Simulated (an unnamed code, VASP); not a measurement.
# Cross-check of BaS between VASP and the unnamed code

Aim: how closely do two programs agree when they are given the same cell, functional and k mesh? The cell is taken from a series of VASP runs on this material, whose earlier steps may have relaxed, scaled or displaced it; both programs get it as it stands.

Main program and level: unnamed code; plane waves, with VASP 6.6.1 beside it; relaxation of cell and atoms at LDA.

## 1. Set-up

The structure is cubic, space group Fm-3m (No. 225). Conventional cell: a = 6.303 Å, b = 6.303 Å, c = 6.303 Å, α = 90.00°, β = 90.00°, γ = 90.00°. Ba has 6 S at 3.15 Å nearest. S has 6 Ba at 3.15 Å nearest. Farther neighbours and most contacts between anions are not listed.

Structure file:

```cif
data_structure
_symmetry_space_group_name_H-M 'Fm-3m'
_symmetry_Int_Tables_number 225
_cell_length_a 6.3028
_cell_length_b 6.3028
_cell_length_c 6.3028
_cell_angle_alpha 90.000
_cell_angle_beta 90.000
_cell_angle_gamma 90.000
_cell_volume 250.38
loop_
_atom_site_label
_atom_site_type_symbol
_atom_site_symmetry_multiplicity
_atom_site_Wyckoff_symbol
_atom_site_fract_x
_atom_site_fract_y
_atom_site_fract_z
_atom_site_occupancy
Ba1 Ba 4 a 0.00000 0.00000 0.00000 1
S1 S 4 b 0.50000 0.00000 0.00000 1
```

## 2. VASP: relaxation of cell and atoms, LDA

The relaxed volume is the usual yardstick between codes: its relative difference is about their pressure difference at one cell divided by the bulk modulus.

Lines of VASP's logs that name or quote its potential files are left out.

Contents of INCAR:

```
SYSTEM = BaS
PREC = Accurate
ENCUT = 500
EDIFF = 1E-07
NELM = 100
ISMEAR = 0
SIGMA = 0.03
LREAL = .FALSE.
ALGO = Normal
GGA = CA
NBANDS = 14
LORBIT = 11
LWAVE = .FALSE.
LCHARG = .FALSE.
KPAR = 4
IBRION = 2
NSW = 50
ISIF = 3
EDIFFG = -0.002
```

Contents of POSCAR:

```
BaS
1.0
    0.0000000000      3.1514116079      3.1514116079
    3.1514116079      0.0000000000      3.1514116079
    3.1514116079      3.1514116079      0.0000000000
Ba S
1 1
Direct
    0.0000000000      0.0000000000      0.0000000000
    0.5000000000      0.5000000000      0.5000000000
```

Contents of KPOINTS:

```
Automatic mesh
0
Gamma
6 6 6
0 0 0
```

The projector-augmented-wave data sets are Ba_sv and S (LDA family, release 64).

Launch:

```sh
> mpirun -np 4 vasp_std
```

Numbers of over 12 decimals in the logs are rounded to 6 here.

Log:

```text
[banner, memory and clock lines left out]
running    4 mpi-ranks, on    1 nodes
 distrk:  each k-point on    1 cores,    4 groups
 distr:  one band on    1 cores,    1 groups

 POSCAR found type information on POSCAR BaS
 POSCAR found :  2 types and       2 ions
 LDA part: xc-table for (Slater(with rela. corr.)+CA(PZ))
 , standard interpolation
 POSCAR, INCAR and KPOINTS ok, starting setup
 FFT: planning ... GRIDC
 FFT: planning ... GRID_SOFT
 FFT: planning ... GRID
 WAVECAR not read
 entering main loop
       N       E                     dE             d eps       ncg     rms          rms(c)
DAV:   1     0.790878679819E+02    0.79088E+02   -0.70111E+03   448   0.987E+02
DAV:   2    -0.732117697717E+01   -0.86409E+02   -0.79096E+02   626   0.175E+02
DAV:   3    -0.115839452780E+02   -0.42628E+01   -0.42265E+01   600   0.407E+01
DAV:   4    -0.116911326114E+02   -0.10719E+00   -0.10716E+00   592   0.651E+00
DAV:   5    -0.116923117247E+02   -0.11791E-02   -0.11791E-02   620   0.559E-01    0.513E+00
DAV:   6    -0.112022890518E+02    0.49002E+00   -0.75968E-01   532   0.515E+00    0.359E+00
DAV:   7    -0.111796499178E+02    0.22639E-01   -0.16355E-01   570   0.218E+00    0.199E+00
DAV:   8    -0.111753322086E+02    0.43177E-02   -0.21662E-02   496   0.879E-01    0.185E-01
DAV:   9    -0.111743344328E+02    0.99778E-03   -0.33660E-03   538   0.353E-01    0.130E-01
DAV:  10    -0.111745025511E+02   -0.16812E-03   -0.29132E-04   490   0.126E-01    0.324E-02
DAV:  11    -0.111744780072E+02    0.24544E-04   -0.81614E-05   538   0.537E-02    0.139E-02
DAV:  12    -0.111744788717E+02   -0.86452E-06   -0.68584E-06   516   0.155E-02    0.105E-02
DAV:  13    -0.111744789374E+02   -0.65726E-07   -0.55081E-07   526   0.506E-03
   1 F= -.11174479E+02 E0= -.11174479E+02  d E =-.111745E+02
 curvature:   0.00 expect dE= 0.000E+00 dE for cont linesearch  0.000E+00
 trial: gam= 0.00000 g(F)=  0.440E-64 g(S)=  0.891E-07 ort = 0.000E+00 (trialstep = 0.100E+01)
 search vector abs. value=  0.892E-07
 reached required accuracy - stopping structural energy minimisation
```

OUTCAR, selected parts (step 2):

```text
ion  position               nearest neighbor table
   1  0.000  0.000  0.000-   2 3.15   2 3.15   2 3.15   2 3.15   2 3.15   2 3.15
   2  0.500  0.500  0.500-   1 3.15   1 3.15   1 3.15   1 3.15   1 3.15   1 3.15

  LATTYP: Found a face centered cubic cell.
 ALAT       =     6.3028232158

 Subroutine GETGRP returns: Found 48 space group operations
 (whereof 48 operations were pure point group operations)

The static configuration has the point symmetry O_h .

 Found     16 irreducible k-points:

   k-points           NKPTS =     16   k-points in BZ     NKDIM =     16   number of bands    NBANDS=     14

   dimension x,y,z NGX =    36 NGY =   36 NGZ =   36
   dimension x,y,z NGXF=    72 NGYF=   72 NGZF=   72

   ENCUT  =  500.0 eV  36.75 Ry    6.06 a.u.   8.13  8.13  8.13*2*pi/ulx,y,z

   NELECT =      16.0000    total number of electrons

 k-points in reciprocal lattice and weights: Automatic mesh
   0.00000000  0.00000000  0.00000000       0.005
   0.16666667  0.00000000  0.00000000       0.037
   0.33333333  0.00000000  0.00000000       0.037
   0.50000000  0.00000000  0.00000000       0.019
   0.16666667  0.16666667  0.00000000       0.028
   0.33333333  0.16666667  0.00000000       0.111
   0.50000000  0.16666667  0.00000000       0.111
  -0.33333333  0.16666667  0.00000000       0.111
  -0.16666667  0.16666667  0.00000000       0.056
[...]
-0.33333333  0.33333333  0.16666667       0.111
  -0.33333333  0.50000000  0.16666667       0.056

 average (electrostatic) potential at core
       1 -35.7087       2 -88.1593

 E-fermi :   1.6690

 k-point     1 :       0.0000    0.0000    0.0000
  band No.  band energies     occupation
    ...
      4      -9.4916      2.00000
      5      -8.9203      2.00000
      6       1.4580      2.00000
      7       1.4580      2.00000
      8       1.4580      2.00000
      9       4.9673      0.00000
     10       5.1587      0.00000
     11       5.1587      0.00000
     12       5.1587      0.00000
     13       6.1876      0.00000
    ...

 k-point     2 :       0.1667    0.0000    0.0000
  band No.  band energies     occupation
    ...
      4      -9.5031      2.00000
      5      -8.3212      2.00000
      6       0.7382      2.00000
      7       1.0732      2.00000
      8       1.0732      2.00000
      9       5.2041      0.00000
     10       5.5923      0.00000
     11       5.5923      0.00000
     12       6.0000      0.00000
     13       7.0291      0.00000
    ...

 k-point     3 :       0.3333    0.0000    0.0000
  band No.  band energies     occupation
    ...
      4      -9.5259      2.00000
      5      -7.7017      2.00000
      6      -0.2520      2.00000
      7       0.4954      2.00000
      8       0.4954      2.00000
      9       5.7909      0.00000
     10       6.7498      0.00000
     11       6.7498      0.00000
     12       7.5041      0.00000
     13       8.9008      0.00000
    ...

  Total        0.0011094      0.0011094      0.0011094     -0.0000000     -0.0000000      0.0000000
  in kB        0.0283950      0.0283950      0.0283950     -0.0000000     -0.0000000      0.0000000
  external PRESSURE =       0.0283950 kB  Pullay stress =       0.0000000 kB

  energy-cutoff  :      500.00
  volume of cell :       62.60
      direct lattice vectors                 reciprocal lattice vectors
     0.000000000  3.151411608  3.151411608    -0.158659059  0.158659059  0.158659059
     3.151411608  0.000000000  3.151411608     0.158659059 -0.158659059  0.158659059
     3.151411608  3.151411608  0.000000000     0.158659059  0.158659059 -0.158659059

 POSITION                                       TOTAL-FORCE (eV/Angst)
 -----------------------------------------------------------------------------------
      0.00000      0.00000      0.00000         0.000000     -0.000000      0.000000
      3.15141      3.15141      3.15141        -0.000000      0.000000     -0.000000
 -----------------------------------------------------------------------------------
    total drift:                                0.000000      0.000000      0.000000

  FREE ENERGIE OF THE ION-ELECTRON SYSTEM (eV)
  ---------------------------------------------------
  free  energy   TOTEN  =       -11.1744789374 eV

  energy  without entropy=      -11.1744789374  energy(sigma->0) =      -11.17447894

 reached required accuracy - stopping structural energy minimisation

 total charge
# of ion       s       p       d       tot
------------------------------------------
    1        2.012   5.607   0.308   7.927
    2        1.323   2.420   0.000   3.743
--------------------------------------------------
tot          3.335   8.028   0.308  11.671

[... 3 further parts left out ...]
```

CONTCAR:

```
BaS
   1.00000000000000
     0.0000000000000000    3.1514116079000001    3.1514116079000001
     3.1514116079000001    0.0000000000000000    3.1514116079000001
     3.1514116079000001    3.1514116079000001    0.0000000000000000
  Ba              S
     1     1
Direct
     0.0000000000000000    0.0000000000000000    0.0000000000000000
     0.5000000000000000    0.5000000000000000    0.5000000000000000
```

## 3. The unnamed code: relaxation of cell and atoms, LDA

The unnamed code runs on its default PAW (the set named soft_2) files.

The same cell, functional (in two slightly different forms), mesh and smearing now go to the unnamed code, which takes its cutoff from its data sets.

Contents of input.yaml:

```yaml
crystal:
  lattice:
    - [0.0, 3.1514116079, 3.1514116079]
    - [3.1514116079, 0.0, 3.1514116079]
    - [3.1514116079, 3.1514116079, 0.0]
  atoms:
    - { symbol: Ba, position: [0.0, 0.0, 0.0] }
    - { symbol: S, position: [0.5, 0.5, 0.5] }
hamiltonian:
  xc: lda
  pseudopotentials: { kind: paw }
kpoints:
  mp_grid: { grid: [6, 6, 6] }
scf:
  occupations: { method: gaussian, width: 0.03 }
relax:
  f_tol: 0.01
  max_steps: 60
  cell: { stress_tol: 0.05 }
output:
  forces: true
  stress: true
```

Launch:

```sh
> dft run input.yaml --threads 4 --pin off --max-ram 9216MiB --backend cpu --events-out ev --progress --plain --runs-dir out
```

Log:

```text
Engine: dft, aarch64-unknown-linux-gnu
Pseudopotentials: kind: paw
Pseudopotential: Ba, paw, valence charge 10, recommended cutoff 420 eV (normal), Ba.paw
Pseudopotential: S, paw, valence charge 6, recommended cutoff 420 eV (normal), S.paw
Functional definition: SPW92
  exchange = slater_x
  correlation = pw_c
Crystal: 2 atoms, lattice volume = 62.596 Å³
Basis set: ecut = 420 eV, 1243 PW (Γ)
Bands: 12, of which v1, the nominal top of the filled ones, is band 8 counted from 1 (7 counted from 0)
Symmetry: 48 space group operations
Space group: Fm-3m (ITA 225), of the structure as read, at distance tolerance 4.0e-5 Å
k-points: 16 of 216
Non-local potential: Ba, projectors of the file, l = 0: 3, l = 1: 2, l = 2: 2, l = 3: 2
Non-local potential: S, projectors of the file, l = 0: 2, l = 1: 2, l = 2: 2
PAW form: soft (Blöchl's): semilocal exchange-correlation on the pseudo side does not see the compensation charge
PAW frozen core: Ba, regenerated for the run's functional, and the local potential with it (the file was generated under x = pbe(κ = 0.804, μ = 0.219515), c = pbe(β = 0.066725))
PAW frozen core: S, regenerated for the run's functional, and the local potential with it (the file was generated under x = pbe(κ = 0.804, μ = 0.219515), c = pbe(β = 0.066725))
PAW one-centre angular grid: Ba, 194 points (default); XC on 64 Gauss nodes
PAW one-centre angular grid: S, 110 points (default); XC on 64 Gauss nodes
Initial density: superposition of atomic densities (neutral atoms: chi_scale 0, normalization atom), corrected by the library's trained network
Initial wavefunctions: pseudopotential atomic-orbital guess
Functional: x = slater, c = lda
SCF iter   1: F=—  HF=-6653.466224 eV  |F-HF|=—  |Δ(HF+E_count)|=         —  Δρ=5.42e-3  dr2=3.05e-2  ethr=1.77e-3  ⟨swp⟩=9.4  Hψ=1578  notcnv=0
preconditioner: auto → none  [insulator: Δε(μ)=1.805 eV  Ē_g=11.833 eV  σ=0.030 eV  W_gap=1.00  n_scr=14 (ndim 8)  ℏωp=17.6 eV  f_vac=0.000  D(μ)=0.00/eV (n_scr^D=0)  ε∞_Penn≈3.2]
SCF iter   2: F=—  HF=-6653.457732 eV  |F-HF|=—  |Δ(HF+E_count)|=   8.49e-3  Δρ=2.65e-3  dr2=3.78e-3  ethr=1.91e-4  ⟨swp⟩=3.1  Hψ=492  notcnv=0
SCF iter   3: F=—  HF=-6653.456628 eV  |F-HF|=—  |Δ(HF+E_count)|=   1.10e-3  Δρ=1.17e-3  dr2=5.81e-4  ethr=2.36e-5  ⟨swp⟩=2.0  Hψ=292  notcnv=0
SCF iter   4: F=—  HF=-6653.456495 eV  |F-HF|=—  |Δ(HF+E_count)|=   1.33e-4  Δρ=2.64e-4  dr2=2.22e-5  ethr=3.63e-6  ⟨swp⟩=1.0  Hψ=192  notcnv=0
SCF iter   5: F=—  HF=-6653.456490 eV  |F-HF|=—  |Δ(HF+E_count)|=   5.87e-6  Δρ=3.87e-5  dr2=4.83e-7  ethr=1.39e-7  ⟨swp⟩=1.9  Hψ=261  notcnv=0
SCF iter   6: F=-6653.456490 eV  HF=-6653.456490 eV  |F-HF|=2.95e-8  |Δ(HF+E_count)|=   8.13e-8  Δρ=6.25e-6  dr2=4.38e-8  ethr=6.25e-10  ⟨swp⟩=5.0  Hψ=732  notcnv=0
SCF 1 converged in 6 iterations: F = -6653.456490 eV  dr2 = 4.38e-8
  greatest PAW one-centre occupation: 0.956 electrons in one spin orbital (limit 2), on the Ba atom at site 0 (counted from 0), in its partial waves of l = 0
relax step   1: F+E_penalty+E_count = -6653.45648952 eV  Δ(F+E_penalty+E_count) = +0.000e0 eV  max|allowed force component| = 2.432e-30 eV/Å  Δτ_max = 0.0000 Å  P = -0.735 GPa  Ω = 62.596 Å³  (6 SCF iters, dr2 threshold 1.00e-7 eV, accepted)
[...]
relax step   2: F+E_penalty+E_count = -6653.45826137 eV  Δ(F+E_penalty+E_count) = -1.772e-3 eV  max|allowed force component| = 1.972e-30 eV/Å  Δτ_max = 0.0000 Å  P = +0.339 GPa  Ω = 61.263 Å³  energy of the carried Pulay correction = +3.555e-5 eV  (5 SCF iters, dr2 threshold 2.00e-7 eV, accepted)
[...]
relax step   3: F+E_penalty+E_count = -6653.45867448 eV  Δ(F+E_penalty+E_count) = -4.131e-4 eV  max|allowed force component| = 1.874e-30 eV/Å  Δτ_max = 0.0000 Å  P = -0.009 GPa  Ω = 61.678 Å³  energy of the carried Pulay correction = +2.442e-5 eV  (4 SCF iters, dr2 threshold 2.00e-7 eV, accepted)
[...]
relax step   4: F+E_penalty+E_count = -6653.45865148 eV  Δ(F+E_penalty+E_count) = +2.300e-5 eV  max|allowed force component| = 1.693e-30 eV/Å  Δτ_max = 0.0000 Å  P = -0.009 GPa  Ω = 61.678 Å³  stress off target by 9.09e-3 GPa  SCF on the basis re-selected at this cell (its energy is not comparable with the rows above)  (6 SCF iters)
basis re-selected at this cell: Δ(F+E_penalty+E_count) = +2.300e-5 eV, ΔP = -0.000 GPa vs the last step (what re-selecting the basis moved, of the pressure what is left beyond the Pulay correction that the steps carried, after the strain that the cell walked since its last selection, with what the two solves' SCF thresholds leave and, on support functions, any second-order correction that the steps lacked; it is no m [...]
SCF converged after 6 iterations
Free energy (F): -6653.458651 eV
Harris-Foulkes:  -6653.458651 eV  (|F-HF|=3.64e-12)
Internal energy: -6653.458651 eV  (E = F + TS)
E sigma→0 (E₀):  -6653.458651 eV
Fermi energy:    7.026344 eV
--- Per-component energies (eV) ---
  E_band       = -45.553878
  E_kinetic    = 277.888775
  E_local      = -384.947347  (includes V_loc(G=0)·N_el)
  E_nonlocal   = 89.445077
  E_hartree    = 120.962247
  E_xc         = -264.773992
  E_vxc        = -225.682917  (∫ρ·V_xc dr)
  E_paw        = -5626.554293  (= ΣΔE_a)
  E_vpaw       = -44.181948  (= ΣTr[D̂ρ^β])
  E_aug_tail   = -0.000001  (compensation charges beyond the density's cutoff)
  E_ewald      = -865.914831
  E_core_change = 0.435713  (= ΣΔE_core)
  E_smearing   = -0.000000  (= −TS)
  E_closure    = 0.000000  (closes the sum)
  Σ components = -6653.458651   (vs F -6653.458651, Δ=0.00e0)
--- Forces (eV/Å), atoms counted from 1 ---
  atom   1  Ba    -0.00000000     0.00000000    -0.00000000
  atom   2  S      0.00000000    -0.00000000    -0.00000000
  max |Σ_I F_I| component: 2.45e-30 eV/Å
--- Stress (GPa, compression-positive) ---
       -0.009087      -0.000000      -0.000000
       -0.000000      -0.009087      -0.000000
       -0.000000      -0.000000      -0.009087
  P = ⅓ Tr σ = -0.0091 GPa (-0.091 kbar)
--- Relaxed structure (3 steps of the walk, 3 accepted, 1 SCFs on fresh bases) ---
  F+E_penalty+E_count = -6653.45865148 eV   max|allowed force component| = 1.693e-30 eV/Å   (the final SCF, on the basis selected at the relaxed cell)
  cell:  # Å, volume = 61.6777 Å³
    - [0, 3.135928, 3.135928]
    - [3.135928, 0, 3.135928]
    - [3.135928, 3.135928, 0]
  atoms:
    - { symbol: Ba, position: [0, 0, 0] }
    - { symbol: S, position: [0.5, 0.5, 0.5] }
```

Elapsed: 1.3 s, on 4 threads of Arm Neoverse V1, shared host; peak memory 0.32 GiB; 3.8 s of CPU time.

## 4. Side by side

Known differences besides the potentials themselves: the two LDA forms differ slightly; both relaxations stop at a tolerance, which leaves soft axes loose, and VASP keeps its plane-wave basis; the cutoff is 420 eV in the unnamed code and 500 eV in VASP; VASP's log shows a relativistic correction to its local exchange, the unnamed code's none; the unnamed code adds a Pulay correction to the stress that steers its cell, VASP none. Total energies have different zeros and are not compared.

Both answers:

| quantity | unnamed code | VASP | difference |
| --- | --- | --- | --- |
| volume (Å³) | 61.68 | 62.60 | -1.47 % |
| edge a after relaxation, in the typed setting (Å) | 4.435 | 4.457 | -0.49 % |

The walks stopped with -0.01 GPa left in the unnamed code and 0.00 GPa in VASP; each walk ends within a tolerance, so the volume difference is uncertain by about these residues over the bulk modulus, most in soft cells.

A further unnamed-code single point at VASP's end cell gives -0.74 GPa where VASP has 0.00 GPa.

## 5. Results

```
difference in volume (relaxation of cell and atoms, LDA) : -1.5 %
```

**Reading.** The difference in volume is -1.5 % (relaxation of cell and atoms, LDA), beyond the 1.2 % picked in this series as the mark of a large difference, as far as the stopping tolerances let one tell. A pressure difference of -0.74 GPa at VASP's end cell goes with -1.5 % of volume. How closely two codes agree says nothing of how well the functional describes the real material.

[Lines on the potential files, build, host, timing and source positions are cut from VASP's logs without a mark.]

[Logs are printed without paths, hosts, clocks, repeated set-up lines and the standing remarks that a program may print on its own settings, such as how far it seeks lower states.]

[Hosts, paths, dates, database ids (printed as entryN), source tags and the programs' standing remarks are cut or masked in the printed files.]
